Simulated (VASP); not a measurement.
# LaTe (Pm-3m) in VASP: further runs

Runs on LaTe. Level: PBEsol. Tasks: single point.

All numbers are computed with VASP 6.6.1; they aren't measurements. Logs are shortened: lines on timing, memory, paths and dates and some standing lists are left out, and cuts for length are marked.

## (1) The cell of the first run

The structure is cubic, space group Pm-3m (No. 221). The conventional cell has a = 3.707 Å, b = 3.707 Å, c = 3.707 Å, α = 90.00°, β = 90.00°, γ = 90.00°. La (site symmetry m-3m) has 8 Te at 3.21 Å and 6 La at 3.71 Å within 4.2 Å. Within 4.2 Å of Te (site symmetry m-3m) lie 8 La at 3.21 Å and 6 Te at 3.71 Å.

## (2) Single point, PBEsol

INCAR reads:

```
PREC = Accurate ; ENCUT = 500
EDIFF = 1E-6 ; ISMEAR = 0
SIGMA = 0.1 ; LREAL = F
LASPH = T ; NELM = 200
ALGO = Normal ; ISIF = 2
LWAVE = F ; LCHARG = F
GGA = PS ; NBANDS = 16
GGA_COMPAT = F ; LMAXMIX = 6
```

KPOINTS reads:

```
regular mesh
0
Gamma
  12 12 12
```

POSCAR reads:

```
LaTe
1.0
    3.7072913797      0.0000000000      0.0000000000
    0.0000000000      3.7072913797      0.0000000000
    0.0000000000      0.0000000000      3.7072913797
La Te
1 1
Direct
    0.0000000000      0.0000000000      0.0000000000
    0.5000000000      0.5000000000      0.5000000000
```

Potentials or basis: VASP PAW PBE potentials, release 64 (La, Te).

On the command line:

```sh
$ cat potpaw_PBE.64/La/POTCAR potpaw_PBE.64/Te/POTCAR > POTCAR
$ mpirun -np 1 vasp_std > vasp.out
```

OUTCAR:

```text
PREC = Accurate
   ENCUT = 500
   EDIFF = 1E-6
   ISMEAR = 0
   LREAL = F
   LASPH = T
   NELM = 200
   ISIF = 2
   GGA = PS

 ion  position               nearest neighbor table
   1  0.000  0.000  0.000-   2 3.21   2 3.21   2 3.21   2 3.21   2 3.21   2 3.21   2 3.21   2 3.21

   2  0.500  0.500  0.500-   1 3.21   1 3.21   1 3.21   1 3.21   1 3.21   1 3.21   1 3.21   1 3.21

  LATTYP: Found a simple cubic cell.
 ALAT       =     3.7072913797

  Lattice vectors:

 A1 = (   3.7072913797,   0.0000000000,   0.0000000000)
 A2 = (   0.0000000000,   3.7072913797,   0.0000000000)
 A3 = (   0.0000000000,   0.0000000000,   3.7072913797)

Analysis of symmetry for initial positions (statically):
=====================================================================
 Subroutine PRICEL returns:
 Original cell was already a primitive cell.

 Routine SETGRP: Setting up the symmetry group for a
 simple cubic supercell.

 Subroutine GETGRP returns: Found 48 space group operations
 (whereof 48 operations were pure point group operations)
 out of a pool of 48 trial point group operations.

The static configuration has the point symmetry O_h .

Analysis of symmetry for dynamics (positions and initial velocities):
=====================================================================
 Subroutine PRICEL returns:
 Original cell was already a primitive cell.

 Routine SETGRP: Setting up the symmetry group for a
 simple cubic supercell.

 Subroutine GETGRP returns: Found 48 space group operations
 (whereof 48 operations were pure point group operations)
 out of a pool of 48 trial point group operations.

The dynamic configuration has the point symmetry O_h .

 Subroutine INISYM returns: Found 48 space group operations
 (whereof 48 operations are pure point group operations),
 and found     1 'primitive' translations

----------------------------------------------------------------------------------------

                                     Primitive cell

  volume of cell :      50.9530

  direct lattice vectors                    reciprocal lattice vectors
     3.707291380  0.000000000  0.000000000     0.269738712  0.000000000  0.000000000
     0.000000000  3.707291380  0.000000000     0.000000000  0.269738712  0.000000000
     0.000000000  0.000000000  3.707291380     0.000000000  0.000000000  0.269738712

  length of vectors
     3.707291380  3.707291380  3.707291380     0.269738712  0.269738712  0.269738712

  position of ions in fractional coordinates (direct lattice)
     0.000000000  0.000000000  0.000000000
     0.500000000  0.500000000  0.500000000

  ion indices of the primitive-cell ions
   primitive index   ion index
                 1           1
                 2           2

----------------------------------------------------------------------------------------

 KPOINTS: regular mesh

Automatic generation of k-mesh.
 Grid dimensions read from file:
 generate k-points for:   12   12   12

 Generating k-lattice:

  Cartesian coordinates                     Fractional coordinates (reciprocal lattice)
     0.022478226  0.000000000  0.000000000     0.083333333  0.000000000  0.000000000
     0.000000000  0.022478226  0.000000000     0.000000000  0.083333333  0.000000000
     0.000000000  0.000000000  0.022478226     0.000000000  0.000000000  0.083333333

  Length of vectors
     0.022478226  0.022478226  0.022478226

  Shift w.r.t. Gamma in fractional coordinates (k-lattice)
     0.000000000  0.000000000  0.000000000

 Subroutine IBZKPT returns following result:
 ===========================================

 Found     84 irreducible k-points:

 Following reciprocal coordinates:
            Coordinates               Weight
  0.000000  0.000000  0.000000      1.000000
  0.083333  0.000000  0.000000      6.000000
  0.166667  0.000000  0.000000      6.000000
  0.250000  0.000000  0.000000      6.000000
  0.333333  0.000000  0.000000      6.000000
  0.416667  0.000000  0.000000      6.000000
[... 16 lines left out ...]
  0.333333  0.333333  0.000000     12.000000
  0.416667  0.333333  0.000000     24.000000
 [... further k-points ...]
   k-points           NKPTS =     84   k-points in BZ     NKDIM =     84   number of bands    NBANDS=     16
   number of dos      NEDOS =    301   number of ions     NIONS =      2
   total plane-waves  NPLWV =  21952
   dimension x,y,z NGX =    28 NGY =   28 NGZ =   28
   dimension x,y,z NGXF=    56 NGYF=   56 NGZF=   56
   ions per type =               1   1
   NGX,Y,Z   is equivalent  to a cutoff of  12.56, 12.56, 12.56 a.u.
   NGXF,Y,Z  is equivalent  to a cutoff of  25.11, 25.11, 25.11 a.u.
 SYSTEM =  unknown system
   PREC   = accura    normal or accurate (medium, high low for compatibility)
   ISTART =      0    job   : 0-new  1-cont  2-samecut
   ICHARG =      2    charge: 1-file 2-atom 10-const
   ISPIN  =      1    spin polarized calculation?
   LNONCOLLINEAR =      F non collinear calculations
   LSORBIT =      F    spin-orbit coupling
   LASPH  =      T    aspherical Exc in radial PAW
   ENCUT  =  500.0 eV  36.75 Ry    6.06 a.u.   6.76  6.76  6.76*2*pi/ulx,y,z
   NELM   =    200;   NELMIN=  2; NELMDL= -5     # of ELM steps
   EDIFF  = 0.1E-05   stopping-criterion for ELM
   LREAL  =      F    real-space projection
   EDIFFG = 0.1E-04   stopping-criterion for IOM
   NSW    =      0    number of steps for IOM
   IBRION =     -1    ionic relax: 0-MD 1-quasi-New 2-CG
   NFREE  =      0    steps in history (QN), initial steepest desc. (CG)
   ISIF   =      2    stress and relaxation
   ISYM   =      2    0-nonsym 1-usesym 2-fastsym
   POTIM  = 0.5000    time-step for ionic-motion
   TEBEG  =    0.0;   TEEND  =   0.0 temperature during run
   PSTRESS=    0.0 pullay stress
   NELECT =      17.0000    total number of electrons
   NUPDOWN=      -1.0000    fix difference up-down
   EMIN   =  10.00;   EMAX   =-10.00  energy-range for DOS
   EFERMI =   0.00;   METHOD = LEGACY
   ISMEAR =     0;   SIGMA  =   0.10  broadening in eV -4-tet -1-fermi 0-gaus
   EFERMI_NEDOS =   21; number of points for ismear=-14 and -15
   IALGO  =     38    algorithm
   IMIX   =      4    mixing-type and parameters
     AMIX     =   0.40;   BMIX     =  1.00
     AMIX_MAG =   1.60;   BMIX_MAG =  1.00
  volume/ion in A,a.u.               =      25.48       171.92
  Fermi-wavevector in a.u.,A,eV,Ry     =   1.135449  2.145688 17.541245  1.289245
  Thomas-Fermi vector in A             =   2.272154
   LORBIT       =      0    0 simple, 1 ext, 2 COOP (PROOUT), +10 PAW based schemes
   GGA     = PS    functional components
   LHFCALC =     F    Hartree Fock is set to
   AEXX    =    0.0000 exact exchange contribution
   IVDW    =     0    specifies the selected vdW correction
   LEPSILON=     F    determine dielectric tensor
   LRPA    =     F    only Hartree local field effects (RPA)
 non-spin polarized calculation
 Gauss-broadening in eV      SIGMA  =   0.10
  energy-cutoff  :      500.00
  volume of cell :       50.95
 maximum number of plane-waves:      1328
 NGX is ok and might be reduce to    28
   NGX = 13   NGY = 13   NGZ = 13

 number of electron      16.9999998 magnetization

 Free energy of the ion-electron system (eV)
  ---------------------------------------------------
  ext. energy  EPLUGINS =         0.00000000
  ---------------------------------------------------
  free energy    TOTEN  =       -11.67180771 eV

  energy without entropy =      -11.66261923  energy(sigma->0) =      -11.66721347

 E-fermi :  11.0740     XC(G=0): -10.9740

 val. band max:       11.0712033716   @ k =   0.3333   0.3333   0.0000
 cond. band min:      11.0756028367   @ k =   0.1667   0.0833   0.0000
 fundamental gap:      0.0043994651
 Fermi energy:        11.0740285749

 k-point     1 :       0.0000    0.0000    0.0000
  band No.  band energies     occupation
      1     -21.6364      2.00000
      2      -5.1077      2.00000
      3      -5.1077      2.00000
      4      -5.1077      2.00000
      5      -1.7068      2.00000
      6       9.4161      2.00000
[... 8 lines left out ...]
     15      14.0337      0.00000
     16      14.0337      0.00000

 k-point     2 :       0.0833    0.0000    0.0000
  band No.  band energies     occupation
      1     -21.6303      2.00000
      2      -5.2287      2.00000
      3      -5.0982      2.00000
      4      -5.0982      2.00000
      5      -1.5715      2.00000
      6       8.8912      2.00000
[... 8 lines left out ...]
     15      13.9181      0.00000
     16      13.9182      0.00000

 k-point     3 :       0.1667    0.0000    0.0000
  band No.  band energies     occupation
      1     -21.6134      2.00000
      2      -5.5252      2.00000
      3      -5.0718      2.00000
      4      -5.0718      2.00000
      5      -1.2240      2.00000
      6       7.9600      2.00000
[... 8 lines left out ...]
     15      13.7660      0.00000
     16      13.7660      0.00000

 k-point     4 :       0.2500    0.0000    0.0000
  band No.  band energies     occupation
      1     -21.5903      2.00000
      2      -5.8750      2.00000
      3      -5.0355      2.00000
      4      -5.0355      2.00000
      5      -0.7709      2.00000
      6       6.9462      2.00000
[... 8 lines left out ...]
     15      13.6823      0.00000
     16      13.6823      0.00000

 k-point     5 :       0.3333    0.0000    0.0000
  band No.  band energies     occupation
      1     -21.5669      2.00000
      2      -6.1826      2.00000
      3      -4.9985      2.00000
      4      -4.9985      2.00000
      5      -0.3065      2.00000
      6       6.0335      2.00000
[... 8 lines left out ...]
     15      13.6498      0.00000
     16      13.6498      0.00000

 k-point     6 :       0.4167    0.0000    0.0000
  band No.  band energies     occupation
      1     -21.5496      2.00000
      2      -6.3887      2.00000
      3      -4.9712      2.00000
      4      -4.9712      2.00000
      5       0.0653      2.00000
      6       5.3757      2.00000
[... 8 lines left out ...]
     15      13.6422      0.00000
     16      13.6422      0.00000

 k-point     7 :       0.5000    0.0000    0.0000
  band No.  band energies     occupation
      1     -21.5432      2.00000
      2      -6.4608      2.00000
      3      -4.9611      2.00000
      4      -4.9611      2.00000
      5       0.2138      2.00000
      6       5.1292      2.00000
[... 8 lines left out ...]
     15      13.6419      0.00000
     16      13.6419      0.00000

 k-point     8 :       0.0833    0.0833    0.0000
  band No.  band energies     occupation
      1     -21.6242      2.00000
      2      -5.2599      2.00000
      3      -5.1709      2.00000
      4      -5.0888      2.00000
      5      -1.4479      2.00000
      6       8.8847      2.00000
[... 8 lines left out ...]
     15      13.8270      0.00000
     16      13.8700      0.00000

 k-point     9 :       0.1667    0.0833    0.0000
  band No.  band energies     occupation
      1     -21.6074      2.00000
      2      -5.5196      2.00000
      3      -5.1654      2.00000
      4      -5.0631      2.00000
      5      -1.1296      2.00000
      6       7.9495      2.00000
[... 8 lines left out ...]
     15      13.7206      0.00000
     16      13.7692      0.00000
[... 172 lines left out ...]
 k-point    19 :       0.2500    0.2500    0.0000
  band No.  band energies     occupation
      1     -21.5458      2.00000
      2      -5.8185      2.00000
      3      -5.5584      2.00000
      4      -4.9762      2.00000
      5      -0.4229      2.00000
      6       6.7632      2.00000
[... 8 lines left out ...]
     15      13.5107      0.00000
     16      13.7305      0.00000

 k-point    20 :       0.3333    0.2500    0.0000
  band No.  band energies     occupation
      1     -21.5233      2.00000
      2      -5.9986      2.00000
      3      -5.5649      2.00000
      4      -4.9460      2.00000
      5      -0.2938      2.00000
      6       6.4587      2.00000
[... 8 lines left out ...]
     15      13.4947      0.00000
     16      13.6957      0.00000

 k-point    21 :       0.4167    0.2500    0.0000
  band No.  band energies     occupation
      1     -21.5067      2.00000
      2      -6.1687      2.00000
      3      -5.5164      2.00000
      4      -4.9237      2.00000
      5      -0.2145      2.00000
      6       6.2258      2.00000
[... 8 lines left out ...]
     15      13.5289      0.00000
     16      13.6559      0.00000

 k-point    22 :       0.5000    0.2500    0.0000
  band No.  band energies     occupation
      1     -21.5006      2.00000
      2      -6.2314      2.00000
      3      -5.4955      2.00000
      4      -4.9155      2.00000
      5      -0.1886      2.00000
      6       6.1435      2.00000
[... 8 lines left out ...]
     15      13.5508      0.00000
     16      13.6428      0.00000

 k-point    23 :       0.3333    0.3333    0.0000
  band No.  band energies     occupation
      1     -21.5013      2.00000
      2      -5.9469      2.00000
      3      -5.7674      2.00000
      4      -4.9194      2.00000
      5      -0.3376      2.00000
      6       6.6058      2.00000
[... 8 lines left out ...]
     15      13.4326      0.00000
     16      13.7180      0.00000

 k-point    24 :       0.4167    0.3333    0.0000
  band No.  band energies     occupation
      1     -21.4850      2.00000
      2      -6.0488      2.00000
      3      -5.7612      2.00000
      4      -4.8997      2.00000
      5      -0.3885      2.00000
      6       6.6900      2.00000
[... 8 lines left out ...]
     15      13.4785      0.00000
     16      13.6636      0.00000

 [... further k-points ...]

------------------------ aborting loop because EDIFF is reached ----------------------------------------

  FORCE on cell =-STRESS in cart. coord.  units (eV):
  Direction    XX          YY          ZZ          XY          YZ          ZX
  --------------------------------------------------------------------------------------
  -------------------------------------------------------------------------------------
  Total        3.5965625      3.5965625      3.5965625      0.0000000      0.0000000     -0.0000000
  in kB      113.0909970    113.0909970    113.0909970      0.0000000      0.0000000     -0.0000000
  external PRESSURE =     113.0909970 kB  Pullay stress =       0.0000000 kB

 VOLUME and BASIS-vectors are now :
 -----------------------------------------------------------------------------
  energy-cutoff  :      500.00
  volume of cell :       50.95
      direct lattice vectors                 reciprocal lattice vectors
     3.707291380  0.000000000  0.000000000     0.269738712  0.000000000  0.000000000
     0.000000000  3.707291380  0.000000000     0.000000000  0.269738712  0.000000000
     0.000000000  0.000000000  3.707291380     0.000000000  0.000000000  0.269738712

 POSITION                                       TOTAL-FORCE (eV/Angst)
 -----------------------------------------------------------------------------------
      0.00000      0.00000      0.00000         0.000000      0.000000      0.000000
      1.85365      1.85365      1.85365         0.000000      0.000000      0.000000
 -----------------------------------------------------------------------------------
    total drift:                               -0.000000      0.000000     -0.000000

  FREE ENERGIE OF THE ION-ELECTRON SYSTEM (eV)
  ---------------------------------------------------
  free  energy   TOTEN  =       -11.6718077138 eV

  energy  without entropy=      -11.6626192341  energy(sigma->0) =      -11.66721347
```

It took 53 s on 1 thread of Intel Xeon 8481C, shared host; peak memory 0.23 GiB.

What came out:

```yaml
Free_energy: -11.6718 eV
Pressure: 11.3 GPa
Band_gap_on_the_k_mesh: zero (an odd number of electrons rules out a gap without spin polarisation)
```

Levels at points of the mesh, in eV from the Fermi level:
| k point | band 7 | band 8 | band 9 | band 10 | band 11 | band 12 |
| --- | --- | --- | --- | --- | --- | --- |
| (0.00, 0.00, 0.00) | -1.66 | -1.21 | -1.21 | -1.21 | 2.05 | 2.05 |
| (0.50, 0.00, 0.00) | -2.40 | -2.40 | -0.61 | 1.16 | 1.96 | 2.08 |
| (0.50, 0.50, 0.00) | -3.62 | -0.95 | -0.86 | 1.41 | 1.41 | 2.02 |
| (0.50, 0.50, 0.50) | -5.70 | -5.70 | 2.14 | 2.14 | 2.14 | 2.47 |

Caveat: the cell stands under pressure; the PAW data sets were made with another functional, which shifts forces and pressure a little; spin-orbit coupling is left out, which moves the levels of the heavy elements; an odd number of electrons without spin polarisation forces a metal; a magnetic or distorted state may lie lower.

(Part 1 of 2 ends here.)

The gap in the log of VASP goes by the Fermi energy; the results here count the filled bands.